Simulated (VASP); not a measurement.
# C61N2 (a cell with a defect) in VASP: single point with HSE06

Aim: the single point of C61N2 (a cell with a defect) with HSE06.

Everything below comes from runs of VASP 6.6.1. Logs are shortened: lines on timing, memory, paths and dates and some standing lists are left out, and cuts for length are marked.

## 1. The cell of the first run

The cell holds a defect, 63 atoms: a = 7.143 Å, b = 7.143 Å, c = 7.143 Å, α = 90.00°, β = 90.00°, γ = 90.00°.

## 2. Single point, HSE06, collinear spin, zero start

File POSCAR:

```
C61N2
1.0
    7.1431635100      0.0000000000      0.0000000000
    0.0000000000      7.1431635100      0.0000000000
    0.0000000000      0.0000000000      7.1431635100
C N
61 2
Direct
   -0.0011436400     -0.0017948460      0.2493477260
   -0.0011459430      0.2494515590     -0.0018931950
    0.2501448070     -0.0015452120     -0.0016432920
    0.1248179250      0.1256896940      0.3686748760
    0.1248153000      0.3687754730      0.1255870650
    0.3689685720      0.1251953660      0.1250970530
    0.0005862500      0.0010609950      0.7492089510
    0.0026075010      0.2530464200      0.4972110900
    0.2510697670      0.0031456090      0.4967729930
    0.2510704740      0.2534922780      0.7471143250
    0.1251111220      0.1257489480      0.8727955690
    0.1248154690      0.3815892180      0.6245761760
    0.3746924530      0.1323888030      0.6178733450
    0.3749903960      0.3751796990      0.8750824750
    0.0026075350      0.4973139180      0.2529461990
    0.0005834370      0.7493072660      0.0009611140
    0.2510724840      0.4968732080      0.0030474160
    0.2510704200      0.7472128260      0.2533906950
    0.1248170760      0.6246687120      0.3814899180
    0.1251110190      0.8728920030      0.1256470590
    0.3746900920      0.6179692970      0.1322930640
    0.3749881600      0.8751791240      0.3750808560
   -0.0011471340      0.5009163360      0.7520590620
   -0.0011448730      0.7521580200      0.5008128240
    0.2501451520      0.7519141020      0.7518134580
    0.1251117970      0.6246202450      0.8773734210
    0.1251086300      0.8774680750      0.6245193740
    0.3689662830      0.6251649500      0.6250704960
    0.3744229330      0.8751832380      0.8750890150
    0.4977679740      0.0018487200      0.2508564800
    0.4977680970      0.2509520720      0.0017498210
    0.7494694940     -0.0000895760     -0.0001897010
    0.7511177130      0.2495521040      0.2494547640
    0.6247861690      0.1271424720      0.3748725240
    0.6247830470      0.3749705250      0.1270459780
    0.8743561400      0.1242083130      0.1241080420
    0.8751980700      0.3751854660      0.3750818480
    0.5006844240      0.0009850530      0.7492802430
    0.5142933190      0.2456974750      0.5045631000
    0.7513179680     -0.0007620720      0.4995020280
    0.7513190650      0.2507682570      0.7510260760
    0.6240384700      0.1255347740      0.8753365300
    0.6247868220      0.3753897240      0.6231210670
    0.8762054930      0.1260463920      0.6242178400
    0.8743987050      0.3751856180      0.8750841630
    0.5142869670      0.5046673260      0.2455948850
    0.5006879720      0.7493833530      0.0008810820
    0.7513153060      0.4996015350     -0.0008566750
    0.7513152280      0.7511270540      0.2506668090
    0.6247793110      0.6232182630      0.3752898910
    0.6240350470      0.8754386610      0.1254345970
    0.8762033530      0.6243204260      0.1259484740
    0.8743979700      0.8751827770      0.3750839750
    0.4977692190      0.4994096710      0.7484163340
    0.4977629920      0.7485086740      0.4993112100
    0.7511137910      0.5008151270      0.5007106630
    0.7494704040      0.7504530330      0.7503556550
    0.6240347600      0.6248302270      0.8748292340
    0.6240331790      0.8749241100      0.6247268240
    0.8743534800      0.6261545600      0.6260539240
    0.8748339590      0.8751814090      0.8750808750
    0.2382340680      0.2380093810      0.2379058340
    0.2382207030      0.5123659830      0.5122667640
```

File INCAR.step1:

```
PREC = Accurate ; ENCUT = 520
EDIFF = 1E-5 ; ISMEAR = -1
SIGMA = 0.01 ; LREAL = Auto
LASPH = True ; NELM = 150
ALGO = Normal ; ISIF = 2
LWAVE = True ; ISPIN = 2
MAGMOM = 0 0 0 0 0 0 0 0 0 0 0 0 0 0 0 0 0 0 0 0 0 0 0 0 0 0 0 0 0 0 0 0 0 0 0 0 0 0 0 0 0 0 0 0 0 0 0 0 0 0 0 0 0 0 0 0 0 0 0 0 0 0 0 ; LORBIT = 11
NUPDOWN = 0.0 ; GGA = PE
NBANDS = 168 ; LUSENCCL = False
```

File INCAR.step2:

```
PREC = Accurate ; ENCUT = 520
EDIFF = 1E-7 ; ISMEAR = -1
SIGMA = 0.01 ; LREAL = Auto
LASPH = True ; NELM = 150
ALGO = Normal ; ISIF = 2
LWAVE = False ; LCHARG = True
ISPIN = 2 ; MAGMOM = 0 0 0 0 0 0 0 0 0 0 0 0 0 0 0 0 0 0 0 0 0 0 0 0 0 0 0 0 0 0 0 0 0 0 0 0 0 0 0 0 0 0 0 0 0 0 0 0 0 0 0 0 0 0 0 0 0 0 0 0 0 0 0
LORBIT = 11 ; NUPDOWN = 0.0
GGA = PE ; LHFCALC = True
HFSCREEN = 0.2079 ; PRECFOCK = Fast
LELF = True ; LVHAR = True
ISTART = 1 ; NBANDS = 168
LUSENCCL = False
```

File KPOINTS:

```
Automatic mesh
0
Gamma
  1 1 1
```

Potentials or basis: VASP PAW PBE potentials, release 64 (C, N).

Run with:

```
$ cat potpaw_PBE.64/C/POTCAR potpaw_PBE.64/N/POTCAR > POTCAR
$ cp INCAR.step1 INCAR
$ mpirun -np 1 vasp_gam > vasp.out
$ cp INCAR.step2 INCAR
$ mpirun -np 1 vasp_gam > vasp.out
```

OUTCAR:

```text
PREC = Accurate
   ENCUT = 520
   EDIFF = 1E-7
   ISMEAR = -1
   LREAL = Auto
   LASPH = True
   NELM = 150
   ISIF = 2
   ISPIN = 2
   LORBIT = 11
   NUPDOWN = 0.0
   GGA = PE
   LHFCALC = True
   HFSCREEN = 0.2079
   PRECFOCK = Fast
   ISTART = 1

 ion  position               nearest neighbor table
   1  0.999  0.998  0.249-   4 1.54  53 1.54  20 1.55  36 1.55
   2  0.999  0.249  0.998-   5 1.54  45 1.54  11 1.55  36 1.55
   3  0.250  0.998  0.998-  29 1.53   6 1.54  20 1.56  11 1.56
   4  0.125  0.126  0.369-  62 1.47   1 1.54   9 1.55   8 1.56
   5  0.125  0.369  0.126-  62 1.47   2 1.54  17 1.55  15 1.56
   6  0.369  0.125  0.125-  62 1.47   3 1.54  31 1.56  30 1.56
[... 43 lines left out ...]
  50  0.625  0.623  0.375-  46 1.48  56 1.54  55 1.55  49 1.56
  51  0.624  0.875  0.125-  47 1.54  32 1.55  49 1.55  30 1.56
  52  0.876  0.624  0.126-  16 1.54  48 1.55  49 1.55  15 1.57
  53  0.874  0.875  0.375-  40 1.53  49 1.53  24 1.54   1 1.54
  54  0.498  0.499  0.748-  14 1.54  43 1.55  28 1.56  58 1.56
  55  0.498  0.749  0.499-  22 1.54  50 1.55  28 1.56  59 1.56
  56  0.751  0.501  0.501-  60 1.54  50 1.54  43 1.54  37 1.55
  57  0.749  0.750  0.750-  60 1.54  61 1.55  58 1.55  59 1.55
  58  0.624  0.625  0.875-  47 1.54  57 1.55  48 1.55  54 1.56
  59  0.624  0.875  0.625-  38 1.54  57 1.55  40 1.55  55 1.56
  60  0.874  0.626  0.626-  57 1.54  56 1.54  23 1.55  24 1.55
  61  0.875  0.875  0.875-  57 1.55  32 1.55   7 1.56  16 1.56
  62  0.238  0.238  0.238-   6 1.47   5 1.47   4 1.47
  63  0.238  0.512  0.512-  28 1.47  19 1.47  12 1.47

  LATTYP: Found a simple cubic cell.
 ALAT       =     7.1431635100

  Lattice vectors:

 A1 = (   7.1431635100,   0.0000000000,   0.0000000000)
 A2 = (   0.0000000000,   7.1431635100,   0.0000000000)
 A3 = (   0.0000000000,   0.0000000000,   7.1431635100)

Analysis of symmetry for initial positions (statically):
=====================================================================
 Subroutine PRICEL returns:
 Original cell was already a primitive cell.

 Routine SETGRP: Setting up the symmetry group for a
 simple cubic supercell.

 Subroutine GETGRP returns: Found  1 space group operations
 (whereof  1 operations were pure point group operations)
 out of a pool of 48 trial point group operations.

The static configuration has the point symmetry C_1 .

Analysis of symmetry for dynamics (positions and initial velocities):
=====================================================================
 Subroutine PRICEL returns:
 Original cell was already a primitive cell.

 Routine SETGRP: Setting up the symmetry group for a
 simple cubic supercell.

 Subroutine GETGRP returns: Found  1 space group operations
 (whereof  1 operations were pure point group operations)
 out of a pool of 48 trial point group operations.

The dynamic configuration has the point symmetry C_1 .

Analysis of structural, dynamic, and magnetic symmetry:
=====================================================================
 Subroutine PRICEL returns:
 Original cell was already a primitive cell.

 Routine SETGRP: Setting up the symmetry group for a
 simple cubic supercell.

 Subroutine GETGRP returns: Found  1 space group operations
 (whereof  1 operations were pure point group operations)
 out of a pool of 48 trial point group operations.

The overall configuration has the point symmetry C_1 .

 Subroutine INISYM returns: Found  1 space group operations
 (whereof  1 operations are pure point group operations),
 and found     1 'primitive' translations

----------------------------------------------------------------------------------------

                                     Primitive cell

  volume of cell :     364.4784
[... 197 lines left out ...]
   PSTRESS=    0.0 pullay stress
   NELECT =     254.0000    total number of electrons
   NUPDOWN=       0.0000    fix difference up-down
   EMIN   =  10.00;   EMAX   =-10.00  energy-range for DOS
   EFERMI =   0.00;   METHOD = LEGACY
   ISMEAR =    -1;   SIGMA  =   0.01  broadening in eV -4-tet -1-fermi 0-gaus
   EFERMI_NEDOS =   21; number of points for ismear=-14 and -15
   IALGO  =     38    algorithm
   IMIX   =      1    mixing-type and parameters
     AMIX     =   0.40;   BMIX     =  1.00
     AMIX_MAG =   1.60;   BMIX_MAG =  1.00
  volume/ion in A,a.u.               =       5.79        39.04
  Fermi-wavevector in a.u.,A,eV,Ry     =   1.451428  2.742801 28.662619  2.106643
  Thomas-Fermi vector in A             =   2.568926
   LORBIT       =     11    0 simple, 1 ext, 2 COOP (PROOUT), +10 PAW based schemes
   GGA     = PE    functional components
   LHFCALC =     T    Hartree Fock is set to
   PRECFOCK=fast      Normal, Fast or Accurate (Low or Medium for compatibility)
   ENCUT4O =  -1.0   cutoff for four orbital integrals eV
   NKREDX  =     1    reduce k-point grid by
   NKREDY  =     1    reduce k-point grid by
   NKREDZ  =     1    reduce k-point grid by
   AEXX    =    0.2500 exact exchange contribution
   HFSCREEN=    0.2079 screening length (either q_TF or 0.3 A-1)
   HFSCREENC=   0.2079 screening length for correlation (either q_TF or 0.3 A-1)
   ENCUTFOCK=  -1.0 apply spherical cutoff to Coloumb kernel
   IVDW    =     0    specifies the selected vdW correction
   LEPSILON=     F    determine dielectric tensor
   LRPA    =     F    only Hartree local field effects (RPA)
 spin polarized calculation
  energy-cutoff  :      520.00
  volume of cell :      364.48
 maximum number of plane-waves:      4898
 NGX is ok and might be reduce to    54
  NGX = 28; NGY = 28; NGZ = 28

 number of electron     254.0000004 magnetization       0.0000000

 number of electron     254.0000005 magnetization      -0.0000000

 Free energy of the ion-electron system (eV)
  ---------------------------------------------------
  ext. energy  EPLUGINS =         0.00000000
  ---------------------------------------------------
  free energy    TOTEN  =      -653.56424928 eV

  energy without entropy =     -653.56424928  energy(sigma->0) =     -653.56424928

 E-fermi :   9.8674     XC(G=0): -10.7231

 val. band max:        9.5452970292   @ k =   0.0000   0.0000   0.0000
 cond. band min:      12.3810454968   @ k =   0.0000   0.0000   0.0000
 fundamental gap:      2.8357484676
 Fermi energy:         9.8674459255

 spin component 1

 k-point     1 :       0.0000    0.0000    0.0000
  band No.  band energies     occupation
      1     -14.8505      1.00000
      2     -13.2239      1.00000
      3     -12.8710      1.00000
      4     -12.2643      1.00000
      5     -12.2375      1.00000
      6     -12.1415      1.00000
[... 131 lines left out ...]
    138      14.9279      0.00000
    139      14.9876      0.00000
 Fermi energy:         9.8674459255

 spin component 2

 k-point     1 :       0.0000    0.0000    0.0000
  band No.  band energies     occupation
      1     -14.8505      1.00000
      2     -13.2239      1.00000
      3     -12.8710      1.00000
      4     -12.2643      1.00000
      5     -12.2375      1.00000
      6     -12.1415      1.00000
[... 131 lines left out ...]
    138      14.9279      0.00000
    139      14.9876      0.00000
 [bands above 139 left out]

------------------------ aborting loop because EDIFF is reached ----------------------------------------

  FORCE on cell =-STRESS in cart. coord.  units (eV):
  Direction    XX          YY          ZZ          XY          YZ          ZX
  --------------------------------------------------------------------------------------
  -------------------------------------------------------------------------------------
  Total      -14.1829139    -21.3517887    -21.3568770     -0.0027332      9.9330764      0.0011283
  in kB      -62.3453798    -93.8583835    -93.8807508     -0.0120147     43.6639061      0.0049597
  external PRESSURE =     -83.3615047 kB  Pullay stress =       0.0000000 kB

 VOLUME and BASIS-vectors are now :
 -----------------------------------------------------------------------------
  energy-cutoff  :      520.00
  volume of cell :      364.48
      direct lattice vectors                 reciprocal lattice vectors
     7.143163510  0.000000000  0.000000000     0.139993995  0.000000000  0.000000000
     0.000000000  7.143163510  0.000000000     0.000000000  0.139993995  0.000000000
     0.000000000  0.000000000  7.143163510     0.000000000  0.000000000  0.139993995

 POSITION                                       TOTAL-FORCE (eV/Angst)
 -----------------------------------------------------------------------------------
      7.13499      7.13034      1.78113        -0.073896      0.029929     -0.006875
      7.13498      1.78187      7.12964        -0.073428     -0.007604      0.028426
      1.78683      7.13213      7.13143        -0.086083      0.020398      0.021671
      0.89159      0.89782      2.63350         0.086100     -0.003702      0.017273
      0.89158      2.63422      0.89709         0.084492      0.017817     -0.001450
      2.63560      0.89429      0.89359         0.027990     -0.054702     -0.053996
[... 55 lines left out ...]
      1.70174      1.70014      1.69940         0.021875     -0.045638     -0.045719
      1.70165      3.65991      3.65921         0.023113      0.045250      0.046165
 -----------------------------------------------------------------------------------
    total drift:                               -0.005595     -0.042159     -0.007752

  FREE ENERGIE OF THE ION-ELECTRON SYSTEM (eV)
  ---------------------------------------------------
  free  energy   TOTEN  =      -653.5642492843 eV

  energy  without entropy=     -653.5642492843  energy(sigma->0) =     -653.56424928

 total charge

# of ion       s       p       d       tot
------------------------------------------
    1        0.832   1.756   0.000   2.588
    2        0.832   1.756   0.000   2.588
    3        0.830   1.754   0.000   2.584
    4        0.823   1.709   0.000   2.532
    5        0.823   1.709   0.000   2.532
    6        0.822   1.710   0.000   2.532
[... 55 lines left out ...]
   62        1.205   2.716   0.000   3.921
   63        1.205   2.716   0.000   3.921
--------------------------------------------------
tot         52.942 111.527   0.000 164.469

 magnetization (x)

# of ion       s       p       d       tot
------------------------------------------
    1        0.000  -0.003   0.000  -0.003
    2       -0.000   0.003   0.000   0.003
    3       -0.000  -0.000   0.000  -0.000
    4       -0.000  -0.003   0.000  -0.003
    5        0.000   0.003   0.000   0.003
    6       -0.000   0.000   0.000   0.000
[... 55 lines left out ...]
   62        0.000  -0.000   0.000  -0.000
   63       -0.000  -0.000   0.000  -0.000
--------------------------------------------------
tot          0.000  -0.000   0.000  -0.000
```

Run time: 21 min. Hardware: 1 × NVIDIA H100 80GB with 1 thread of AMD EPYC 7R13 (Zen 3), shared host; peak memory 1.4 GiB.

Results:

| Quantity | Value |
| --- | --- |
| Free energy | -653.5642 eV |
| Pressure | -8.3 GPa |
| Largest force | 0.748 eV/Å |
| Net moment | 0.00 μB per cell |
| Site moments | C -0.00, +0.00, -0.02, +0.02, -0.01, +0.01, +0.03, +0.36, -0.36, -0.03 (each value once); N -0.00 μB |
| Valence electrons inside the program's atomic spheres | C 2.59, 2.58, 2.53, 2.56, 2.57, 2.55, 2.54, 2.60 (each value once); N 3.92 |

Forces in eV/Å, atoms in the order of the input:
```
C   -0.074  0.030 -0.007
C   -0.073 -0.008  0.028
C   -0.086  0.020  0.022
C    0.086 -0.004  0.017
C    0.084  0.018 -0.001
C    0.028 -0.055 -0.054
C   -0.079 -0.009  0.010
C   -0.024 -0.010  0.012
C   -0.067  0.044 -0.037
C   -0.062  0.027 -0.035
C    0.036 -0.016 -0.006
C    0.077 -0.017 -0.006
C    0.267 -0.354  0.360
C    0.026  0.001  0.004
C   -0.025  0.008 -0.011
C   -0.078  0.009 -0.008
C   -0.068 -0.035  0.043
C   -0.062 -0.035  0.027
C    0.076 -0.004 -0.019
C    0.035 -0.004 -0.015
C    0.267  0.362 -0.356
C    0.026  0.001  0.004
C   -0.066  0.013 -0.034
C   -0.067 -0.035  0.014
C   -0.086 -0.031 -0.030
C    0.029  0.005  0.010
C    0.031  0.011  0.006
C    0.028  0.056  0.057
C    0.197  0.003  0.000
C   -0.006 -0.011 -0.003
C   -0.007 -0.003 -0.012
C   -0.075  0.015  0.013
C   -0.096  0.036  0.034
C    0.190 -0.164 -0.225
C    0.190 -0.226 -0.166
C    0.081 -0.025 -0.022
C    0.040  0.001  0.001
C   -0.288  0.050 -0.049
C   -0.262 -0.492  0.499
C   -0.159  0.096 -0.009
C   -0.152  0.010 -0.090
C    0.075 -0.033  0.039
C    0.187  0.232  0.160
C    0.072 -0.020  0.008
C    0.102  0.002  0.001
C   -0.260  0.498 -0.492
C   -0.288 -0.048  0.051
C   -0.160 -0.008  0.095
C   -0.152 -0.089  0.009
C    0.186  0.162  0.233
C    0.074  0.040 -0.033
C    0.073  0.007 -0.019
C    0.102  0.002  0.001
C   -0.007 -0.006  0.019
C   -0.004  0.020 -0.007
C   -0.092 -0.039 -0.036
C   -0.075 -0.017 -0.017
C    0.075  0.023 -0.027
C    0.073 -0.025  0.024
C    0.080  0.018  0.017
C    0.062  0.004  0.005
N    0.022 -0.046 -0.046
N    0.023  0.045  0.046
```

Stress tensor (GPa, compression positive):
```
-6.23  0.00  0.00
 0.00 -9.39  4.37
 0.00  4.37 -9.39
```

Caveat: the k points lie up to 0.88 Å⁻¹ apart, too coarse for converged energies, forces and pressures; the PAW data sets were made with another functional, which shifts forces and pressure a little; the total moment is fixed, so each spin has its own Fermi level.
